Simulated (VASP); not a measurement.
# BeS: energy above the lowest point, EXX against volume, fitted and tested on a withheld row

The database entry behind the starting cell differs from later determinations by our own check (0.1 to 0.3 % short, probably kX units), so it need not match the best structure at ambient conditions.

System: BeS, 1 S and 1 Be in the cell, space group F-43m. From the study “BeS: exact exchange and RPA correlation”.

Method: exact exchange and RPA correlation on PBE orbitals, beside r2SCAN, beside HSE06; plane waves and PAW (VASP 6.6.1). PBE puts the volume 1.9 % above EXX+RPA, at roughly 1/13 of its cost. r2SCAN puts the volume 1.4 % above EXX+RPA, at roughly 1/5 of its cost. HSE06 puts the volume 0.20 % above EXX+RPA, at roughly 1/3 of its cost. Exact exchange and correlation are taken on one coarse mesh and aren't self-consistent; the correlation energy is extrapolated in the response cutoff by the program, which at the first volume adds -387 meV an atom to the value at the highest cutoff and varies with the volume; a small fit error says nothing about that part. NBANDS follows the largest plane-wave count of any k point, which rises in steps with the volume.

Computed values, one withheld:

```csv
volume (Å³/atom),"energy above the lowest point, EXX (meV/atom)"
13.405,64.38
13.833,33.12
14.261,?
14.688,2.21
15.116,0.00
```

Q: Choose a law, fit it, and give the withheld energy above the lowest point, EXX (volume = 14.261 Å³/atom).

**Law.** Energy against volume follows the Birch–Murnaghan form, which is a polynomial in the Eulerian strain: second order (which fixes B′ at 4), a parabola in t = (V/14.261)^(−2/3) − 1. In symbols, E = c0 + c1 t + c2 t², with energy above the lowest point, EXX in meV/atom.

**Fit.** Least squares on 4 rows gives c0 = 12.8534, c1 = 758.587 and c2 = 11037.2.

```csv
volume (Å³/atom),t,computed,fit,computed − fit
13.405,0.042131,64.38,64.404,-0.024
13.833,0.020522,33.12,33.070,0.050
14.688,-0.019476,2.21,2.266,-0.056
15.116,-0.038073,0.00,-0.029,0.029
```

The slope vanishes at t = -0.03437, so the minimum lies at V = 14.261 × (1 + t)^(−3/2) = 15.03 Å³/atom. There B = V d²E/dV² = (4/9)(1 + t)² (d²E/dt²) / V = 97.5 GPa.

**Prediction.** At volume = 14.261 Å³/atom, t = 0, so the law predicts 12.853 meV/atom. The computed value is 12.83 meV/atom, 0.023 below the prediction. The row lies between fitted rows, so this is an interpolation.

Wall times in the study that this comes from, which may hold more runs than are used here (VASP, PBE, BeS, 2 atoms, k-mesh 4×4×4, cutoff 350 eV), all on 8 MPI ranks of Intel Xeon 6975P-C (Granite Rapids), shared host:

| run | bands | screening cutoff | runs | wall time |
| --- | --- | --- | --- | --- |
| SCF | – | – | 10 | 1.2 to 1.6 s each |
| empty bands | – | – | 5 | 1.4 to 1.6 s each |
| ALGO = ACFDT | 408 | 200 eV | 2 | 11 s each |
| ALGO = ACFDT | 440 | 200 eV | 2 | 11 to 15 s each |
| ALGO = ACFDT | 464 | 200 eV | 1 | 15 s |

Each time is that of one step. Some steps read the files of earlier runs, which need not all be listed here.

[Lines on the potential files, build, host, timing and source positions are cut from VASP's logs without a mark.]

[Logs are printed without paths, hosts, clocks, repeated set-up lines and the standing remarks that a program may print on its own settings, such as how far it seeks lower states.]

[Hosts, paths, dates, database ids (printed as entryN), source tags and the programs' standing remarks are cut or masked in the printed files.]

[Pressures printed for these runs are not shown converged in the cutoff: they can be off by several GPa and have the wrong sign.]
